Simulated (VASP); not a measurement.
# KSr3 (Pm-3m) in VASP: further runs

The runs below take KSr3 through single point, with PBEsol.

Program: VASP 6.6.1. These are calculated values, not measurements. Logs are shortened: lines on timing, memory, paths and dates and some standing lists are left out, and cuts for length are marked.

### Step 1. The cell of the first run

It takes space group Pm-3m (No. 221, cubic). The conventional cell has a = 5.896 Å, b = 5.896 Å, c = 5.896 Å, α = 90.00°, β = 90.00°, γ = 90.00°. Within 5.5 Å of K (site symmetry m-3m) lie 12 Sr at 4.17 Å. Sr (site symmetry 4/mmm) has 4 K at 4.17 Å and 8 Sr at 4.17 Å within 5.5 Å.

### Step 2. Single point, PBEsol

Input file INCAR:

```
  PREC = Accurate
  ENCUT = 520
  EDIFF = 1E-6
  ISMEAR = -1
  SIGMA = 0.15
  LREAL = False
  LASPH = True
  NELM = 60
  ALGO = Normal
  ISIF = 2
  LWAVE = False
  LCHARG = True
  GGA = PS
  LELF = True
  LVHAR = True
  NBANDS = 28
```

Input file KPOINTS:

```
regular mesh
0
Gamma
  4 4 4
```

Input file POSCAR:

```
KSr3
1.0
    5.8956476025      0.0000000000      0.0000000000
    0.0000000000      5.8956476025      0.0000000000
    0.0000000000      0.0000000000      5.8956476025
K Sr
1 3
Direct
    0.0000000000      0.0000000000      0.0000000000
    0.5000000000      0.0000000000      0.5000000000
    0.0000000000      0.5000000000      0.5000000000
    0.5000000000      0.5000000000      0.0000000000
```

Potentials or basis: VASP PAW PBE potentials, release 64 (K_sv, Sr_sv).

On the command line:

```bash
> cat potpaw_PBE.64/K_sv/POTCAR potpaw_PBE.64/Sr_sv/POTCAR > POTCAR
> mpirun -np 1 vasp_std > vasp.out
```

OUTCAR:

```text
PREC = Accurate
   ENCUT = 520
   EDIFF = 1E-6
   ISMEAR = -1
   LREAL = False
   LASPH = True
   NELM = 60
   ISIF = 2
   GGA = PS

 ion  position               nearest neighbor table
   1  0.000  0.000  0.000-   2 4.17   3 4.17   4 4.17   2 4.17   3 4.17   3 4.17   4 4.17   3 4.17
                             2 4.17   4 4.17   2 4.17   4 4.17
   2  0.500  0.000  0.500-   1 4.17   3 4.17   4 4.17   1 4.17   4 4.17   3 4.17   4 4.17   4 4.17
                             1 4.17   3 4.17   1 4.17   3 4.17
   3  0.000  0.500  0.500-   1 4.17   2 4.17   4 4.17   1 4.17   4 4.17   1 4.17   2 4.17   1 4.17
                             2 4.17   4 4.17   4 4.17   2 4.17
   4  0.500  0.500  0.000-   1 4.17   2 4.17   3 4.17   2 4.17   3 4.17   1 4.17   2 4.17   2 4.17
                             1 4.17   3 4.17   3 4.17   1 4.17

  LATTYP: Found a simple cubic cell.
 ALAT       =     5.8956476025

  Lattice vectors:

 A1 = (   5.8956476025,   0.0000000000,   0.0000000000)
 A2 = (   0.0000000000,   5.8956476025,   0.0000000000)
 A3 = (   0.0000000000,   0.0000000000,   5.8956476025)

Analysis of symmetry for initial positions (statically):
=====================================================================
 Subroutine PRICEL returns:
 Original cell was already a primitive cell.

 Routine SETGRP: Setting up the symmetry group for a
 simple cubic supercell.

 Subroutine GETGRP returns: Found 48 space group operations
 (whereof 48 operations were pure point group operations)
 out of a pool of 48 trial point group operations.

The static configuration has the point symmetry O_h .

Analysis of symmetry for dynamics (positions and initial velocities):
=====================================================================
 Subroutine PRICEL returns:
 Original cell was already a primitive cell.

 Routine SETGRP: Setting up the symmetry group for a
 simple cubic supercell.

 Subroutine GETGRP returns: Found 48 space group operations
 (whereof 48 operations were pure point group operations)
 out of a pool of 48 trial point group operations.

The dynamic configuration has the point symmetry O_h .

 Subroutine INISYM returns: Found 48 space group operations
 (whereof 48 operations are pure point group operations),
 and found     1 'primitive' translations

----------------------------------------------------------------------------------------

                                     Primitive cell

  volume of cell :     204.9248

  direct lattice vectors                    reciprocal lattice vectors
     5.895647603  0.000000000  0.000000000     0.169616651  0.000000000  0.000000000
     0.000000000  5.895647603  0.000000000     0.000000000  0.169616651  0.000000000
     0.000000000  0.000000000  5.895647603     0.000000000  0.000000000  0.169616651

  length of vectors
     5.895647603  5.895647603  5.895647603     0.169616651  0.169616651  0.169616651

  position of ions in fractional coordinates (direct lattice)
     0.000000000  0.000000000  0.000000000
     0.500000000  0.000000000  0.500000000
     0.000000000  0.500000000  0.500000000
     0.500000000  0.500000000  0.000000000

  ion indices of the primitive-cell ions
   primitive index   ion index
                 1           1
                 2           2
                 3           3
                 4           4

----------------------------------------------------------------------------------------

 KPOINTS: regular mesh

Automatic generation of k-mesh.
 Grid dimensions read from file:
 generate k-points for:    4    4    4

 Generating k-lattice:

  Cartesian coordinates                     Fractional coordinates (reciprocal lattice)
     0.042404163  0.000000000  0.000000000     0.250000000  0.000000000  0.000000000
     0.000000000  0.042404163  0.000000000     0.000000000  0.250000000  0.000000000
     0.000000000  0.000000000  0.042404163     0.000000000  0.000000000  0.250000000

  Length of vectors
     0.042404163  0.042404163  0.042404163

  Shift w.r.t. Gamma in fractional coordinates (k-lattice)
     0.000000000  0.000000000  0.000000000

 Subroutine IBZKPT returns following result:
 ===========================================

 Found     10 irreducible k-points:

 Following reciprocal coordinates:
            Coordinates               Weight
  0.000000  0.000000  0.000000      1.000000
  0.250000  0.000000  0.000000      6.000000
  0.500000  0.000000  0.000000      3.000000
  0.250000  0.250000  0.000000     12.000000
  0.500000  0.250000  0.000000     12.000000
  0.500000  0.500000  0.000000      3.000000
  0.250000  0.250000  0.250000      8.000000
  0.500000  0.250000  0.250000     12.000000
  0.500000  0.500000  0.250000      6.000000
  0.500000  0.500000  0.500000      1.000000
   k-points           NKPTS =     10   k-points in BZ     NKDIM =     10   number of bands    NBANDS=     28
   number of dos      NEDOS =    301   number of ions     NIONS =      4
   total plane-waves  NPLWV = 110592
   dimension x,y,z NGX =    48 NGY =   48 NGZ =   48
   dimension x,y,z NGXF=    96 NGYF=   96 NGZF=   96
   ions per type =               1   3
   NGX,Y,Z   is equivalent  to a cutoff of  13.54, 13.54, 13.54 a.u.
   NGXF,Y,Z  is equivalent  to a cutoff of  27.07, 27.07, 27.07 a.u.
 SYSTEM =  unknown system
   PREC   = accura    normal or accurate (medium, high low for compatibility)
   ISTART =      0    job   : 0-new  1-cont  2-samecut
   ICHARG =      2    charge: 1-file 2-atom 10-const
   ISPIN  =      1    spin polarized calculation?
   LNONCOLLINEAR =      F non collinear calculations
   LSORBIT =      F    spin-orbit coupling
   LASPH  =      T    aspherical Exc in radial PAW
   ENCUT  =  520.0 eV  38.22 Ry    6.18 a.u.  10.96 10.96 10.96*2*pi/ulx,y,z
   NELM   =     60;   NELMIN=  2; NELMDL= -5     # of ELM steps
   EDIFF  = 0.1E-05   stopping-criterion for ELM
   LREAL  =      F    real-space projection
   EDIFFG = 0.1E-04   stopping-criterion for IOM
   NSW    =      0    number of steps for IOM
   IBRION =     -1    ionic relax: 0-MD 1-quasi-New 2-CG
   NFREE  =      0    steps in history (QN), initial steepest desc. (CG)
   ISIF   =      2    stress and relaxation
   ISYM   =      2    0-nonsym 1-usesym 2-fastsym
   POTIM  = 0.5000    time-step for ionic-motion
   TEBEG  =    0.0;   TEEND  =   0.0 temperature during run
   PSTRESS=    0.0 pullay stress
   NELECT =      39.0000    total number of electrons
   NUPDOWN=      -1.0000    fix difference up-down
   EMIN   =  10.00;   EMAX   =-10.00  energy-range for DOS
   EFERMI =   0.00;   METHOD = LEGACY
   ISMEAR =    -1;   SIGMA  =   0.15  broadening in eV -4-tet -1-fermi 0-gaus
   EFERMI_NEDOS =   21; number of points for ismear=-14 and -15
   IALGO  =     38    algorithm
   IMIX   =      4    mixing-type and parameters
     AMIX     =   0.40;   BMIX     =  1.00
     AMIX_MAG =   1.60;   BMIX_MAG =  1.00
  volume/ion in A,a.u.               =      51.23       345.73
  Fermi-wavevector in a.u.,A,eV,Ry     =   0.941669  1.779496 12.064832  0.886740
  Thomas-Fermi vector in A             =   2.069202
   LORBIT       =      0    0 simple, 1 ext, 2 COOP (PROOUT), +10 PAW based schemes
   GGA     = PS    functional components
   LHFCALC =     F    Hartree Fock is set to
   AEXX    =    0.0000 exact exchange contribution
   IVDW    =     0    specifies the selected vdW correction
   LEPSILON=     F    determine dielectric tensor
   LRPA    =     F    only Hartree local field effects (RPA)
 non-spin polarized calculation
  energy-cutoff  :      520.00
  volume of cell :      204.92
 maximum number of plane-waves:      5552
 NGX is ok and might be reduce to    48
   NGX = 21   NGY = 21   NGZ = 21

 number of electron      39.0000001 magnetization

 Free energy of the ion-electron system (eV)
  ---------------------------------------------------
  ext. energy  EPLUGINS =         0.00000000
  ---------------------------------------------------
  free energy    TOTEN  =        -6.33972845 eV

  energy without entropy =       -5.99696753  energy(sigma->0) =       -6.16834799

 E-fermi :   1.4038     XC(G=0):  -7.4331

 val. band max:        1.3375156089   @ k =   0.5000   0.2500   0.2500
 cond. band min:       1.4194048868   @ k =   0.2500   0.0000   0.0000
 fundamental gap:      0.0818892779
 Fermi energy:         1.4037995034

 k-point     1 :       0.0000    0.0000    0.0000
  band No.  band energies     occupation
      1     -35.1207      2.00000
      2     -35.1012      2.00000
      3     -35.1012      2.00000
      4     -29.6199      2.00000
      5     -17.2038      2.00000
      6     -17.2038      2.00000
[... 20 lines left out ...]
     27       4.2738      0.00000
     28       4.2738      0.00000

 k-point     2 :       0.2500    0.0000    0.0000
  band No.  band energies     occupation
      1     -35.1182      2.00000
      2     -35.1037      2.00000
      3     -35.1012      2.00000
      4     -29.6199      2.00000
      5     -17.1900      2.00000
      6     -17.1900      2.00000
[... 20 lines left out ...]
     27       3.8383      0.00000
     28       4.4102      0.00000

 k-point     3 :       0.5000    0.0000    0.0000
  band No.  band energies     occupation
      1     -35.1142      2.00000
      2     -35.1077      2.00000
      3     -35.1012      2.00000
      4     -29.6199      2.00000
      5     -17.1707      2.00000
      6     -17.1707      2.00000
[... 20 lines left out ...]
     27       3.6014      0.00000
     28       3.7764      0.00000

 k-point     4 :       0.2500    0.2500    0.0000
  band No.  band energies     occupation
      1     -35.1160      2.00000
      2     -35.1044      2.00000
      3     -35.1026      2.00000
      4     -29.6199      2.00000
      5     -17.1963      2.00000
      6     -17.1758      2.00000
[... 144 lines left out ...]
     27       3.6420      0.00000
     28       4.0281      0.00000

 k-point     9 :       0.5000    0.5000    0.2500
  band No.  band energies     occupation
      1     -35.1077      2.00000
      2     -35.1077      2.00000
      3     -35.1077      2.00000
      4     -29.6198      2.00000
      5     -17.2110      2.00000
      6     -17.2024      2.00000
[... 20 lines left out ...]
     27       3.6871      0.00000
     28       3.8263      0.00000

 k-point    10 :       0.5000    0.5000    0.5000
  band No.  band energies     occupation
      1     -35.1076      2.00000
      2     -35.1076      2.00000
      3     -35.1076      2.00000
      4     -29.6198      2.00000
      5     -17.2384      2.00000
      6     -17.2031      2.00000
[... 20 lines left out ...]
     27       3.5819      0.00000
     28       4.0434      0.00000

------------------------ aborting loop because EDIFF is reached ----------------------------------------

  FORCE on cell =-STRESS in cart. coord.  units (eV):
  Direction    XX          YY          ZZ          XY          YZ          ZX
  --------------------------------------------------------------------------------------
  -------------------------------------------------------------------------------------
  Total        1.2220999      1.2220999      1.2220999      0.0000000      0.0000000      0.0000000
  in kB        9.5548247      9.5548247      9.5548247      0.0000000      0.0000000      0.0000000
  external PRESSURE =       9.5548247 kB  Pullay stress =       0.0000000 kB

 VOLUME and BASIS-vectors are now :
 -----------------------------------------------------------------------------
  energy-cutoff  :      520.00
  volume of cell :      204.92
      direct lattice vectors                 reciprocal lattice vectors
     5.895647603  0.000000000  0.000000000     0.169616651  0.000000000  0.000000000
     0.000000000  5.895647603  0.000000000     0.000000000  0.169616651  0.000000000
     0.000000000  0.000000000  5.895647603     0.000000000  0.000000000  0.169616651

 POSITION                                       TOTAL-FORCE (eV/Angst)
 -----------------------------------------------------------------------------------
      0.00000      0.00000      0.00000         0.000000      0.000000      0.000000
      2.94782      0.00000      2.94782         0.000000      0.000000      0.000000
      0.00000      2.94782      2.94782         0.000000      0.000000      0.000000
      2.94782      2.94782      0.00000         0.000000      0.000000      0.000000
 -----------------------------------------------------------------------------------
    total drift:                                0.000000     -0.000000     -0.000000

  FREE ENERGIE OF THE ION-ELECTRON SYSTEM (eV)
  ---------------------------------------------------
  free  energy   TOTEN  =        -6.3397284498 eV

  energy  without entropy=       -5.9969675262  energy(sigma->0) =       -6.16834799
```

Run time: 51 s. Hardware: 1 thread of Intel Xeon Platinum 8375C at 2.90GHz (Ice Lake), shared host; peak memory 0.33 GiB.

What came out:

```yaml
Free_energy: -6.3397 eV
Pressure: 1.0 GPa
```

Caveat: the PAW data sets were made with another functional, which shifts forces and pressure a little.

### Step 3. Single point, PBEsol

This run uses another cell than the first one, of 53.56 Å³/atom, 1.045 times its volume.

Input file INCAR:

```
PREC = Accurate
ENCUT = 520
EDIFF = 1E-6
ISMEAR = -1
SIGMA = 0.15
LREAL = False
LASPH = True
NELM = 80
ALGO = Normal
ISIF = 2
LWAVE = False
LCHARG = False
GGA = PS
NBANDS = 28
```

Input file KPOINTS:

```
Automatic mesh
0
Gamma
  4 4 4
```

Input file POSCAR:

```
KSr3
1.0
    5.9836553178      0.0000000000      0.0000000000
    0.0000000000      5.9836553178      0.0000000000
    0.0000000000      0.0000000000      5.9836553178
K Sr
1 3
Direct
    0.0000000000      0.0000000000      0.0000000000
    0.5000000000      0.0000000000      0.5000000000
    0.0000000000      0.5000000000      0.5000000000
    0.5000000000      0.5000000000      0.0000000000
```

Potentials or basis: VASP PAW PBE potentials, release 64 (K_sv, Sr_sv).

On the command line:

```bash
> cat potpaw_PBE.64/K_sv/POTCAR potpaw_PBE.64/Sr_sv/POTCAR > POTCAR
> mpirun -np 1 vasp_std > vasp.out
```

Run time: 45 s. Hardware: 1 thread of Intel Xeon Platinum 8375C at 2.90GHz (Ice Lake), shared host; peak memory 0.33 GiB.

It converged, with:

* Free energy: -6.3802 eV
* Pressure: 0.4 GPa

Levels at points of the mesh, in eV from the Fermi level:
| k point | band 17 | band 18 | band 19 | band 20 | band 21 | band 22 | band 23 | band 24 |
| --- | --- | --- | --- | --- | --- | --- | --- | --- |
| (0.00, 0.00, 0.00) | -3.41 | -0.47 | -0.28 | -0.28 | 0.63 | 0.63 | 0.63 | 1.34 |
| (0.50, 0.00, 0.00) | -2.32 | -1.96 | 0.15 | 0.57 | 0.83 | 0.83 | 1.02 | 1.02 |
| (0.50, 0.50, 0.00) | -1.21 | -1.20 | -1.20 | -0.70 | 0.85 | 1.11 | 1.26 | 1.26 |
| (0.50, 0.50, 0.50) | -0.92 | -0.92 | -0.92 | -0.48 | 0.12 | 0.39 | 0.39 | 0.39 |

Caveat: the PAW data sets were made with another functional, which shifts forces and pressure a little.

### Step 4. Single point, PBEsol

This run uses another cell than the first one, of 55.89 Å³/atom, 1.091 times its volume.

Input file INCAR:

```
SYSTEM = KSr3
ALGO = Normal
EDIFF = 1E-6
ENCUT = 520
GGA = PS
ISIF = 2
ISMEAR = -1
LASPH = .True.
LCHARG = .True.
LELF = .True.
LREAL = .False.
LVHAR = .True.
LWAVE = .False.
NBANDS = 28
NELM = 100
PREC = Accurate
SIGMA = 0.15
```

Input file KPOINTS:

```
k-points
0
Gamma
  4 4 4
  0 0 0
```

Input file POSCAR:

```
KSr3
1.0
    6.0691476585      0.0000000000      0.0000000000
    0.0000000000      6.0691476585      0.0000000000
    0.0000000000      0.0000000000      6.0691476585
K Sr
1 3
Direct
    0.0000000000      0.0000000000      0.0000000000
    0.5000000000      0.0000000000      0.5000000000
    0.0000000000      0.5000000000      0.5000000000
    0.5000000000      0.5000000000      0.0000000000
```

On the command line:

```bash
> cat potpaw_PBE.64/K_sv/POTCAR potpaw_PBE.64/Sr_sv/POTCAR > POTCAR
> mpirun -np 1 vasp_std > vasp.out
```

It took 45 s on 1 thread of Intel Xeon Platinum 8375C at 2.90GHz (Ice Lake), shared host; peak memory 0.34 GiB.

It converged, with:

```yaml
Free_energy: -6.3929 eV
Pressure: 0.0 GPa
```

Levels at points of the mesh, in eV from the Fermi level:
| k point | band 16 | band 17 | band 18 | band 19 | band 20 | band 21 | band 22 | band 23 | band 24 | band 25 |
| --- | --- | --- | --- | --- | --- | --- | --- | --- | --- | --- |
| (0.00, 0.00, 0.00) | -14.66 | -3.35 | -0.41 | -0.24 | -0.24 | 0.66 | 0.66 | 0.66 | 1.25 | 1.25 |
| (0.50, 0.00, 0.00) | -14.66 | -2.30 | -1.94 | 0.18 | 0.59 | 0.81 | 0.81 | 0.98 | 0.98 | 1.09 |
| (0.50, 0.50, 0.00) | -14.66 | -1.22 | -1.20 | -1.20 | -0.70 | 0.83 | 1.10 | 1.26 | 1.26 | 1.31 |
| (0.50, 0.50, 0.50) | -14.66 | -0.91 | -0.91 | -0.91 | -0.44 | 0.07 | 0.34 | 0.34 | 0.34 | 2.11 |

Caveat: the PAW data sets were made with another functional, which shifts forces and pressure a little.

### Step 5. Summary

```csv
cell,gap on the mesh (eV),pressure (GPa)
"a = 5.896 Å, 4 atoms",none,1.0
"a = 5.984 Å, 4 atoms",none,0.4
"a = 6.069 Å, 4 atoms",none,0.0
```

Alike in all rows: task single point; level PBEsol; potentials or basis VASP PAW PBE potentials, release 64 (K_sv, Sr_sv); no spin polarisation; k mesh 4 × 4 × 4; cutoff (eV) 520; smearing fermi-dirac 0.15 eV.

Caveats: the PAW data sets were made with another functional, which shifts forces and pressure a little.

Total energies depend on the potentials used, so only differences within one code and one set of settings carry meaning.
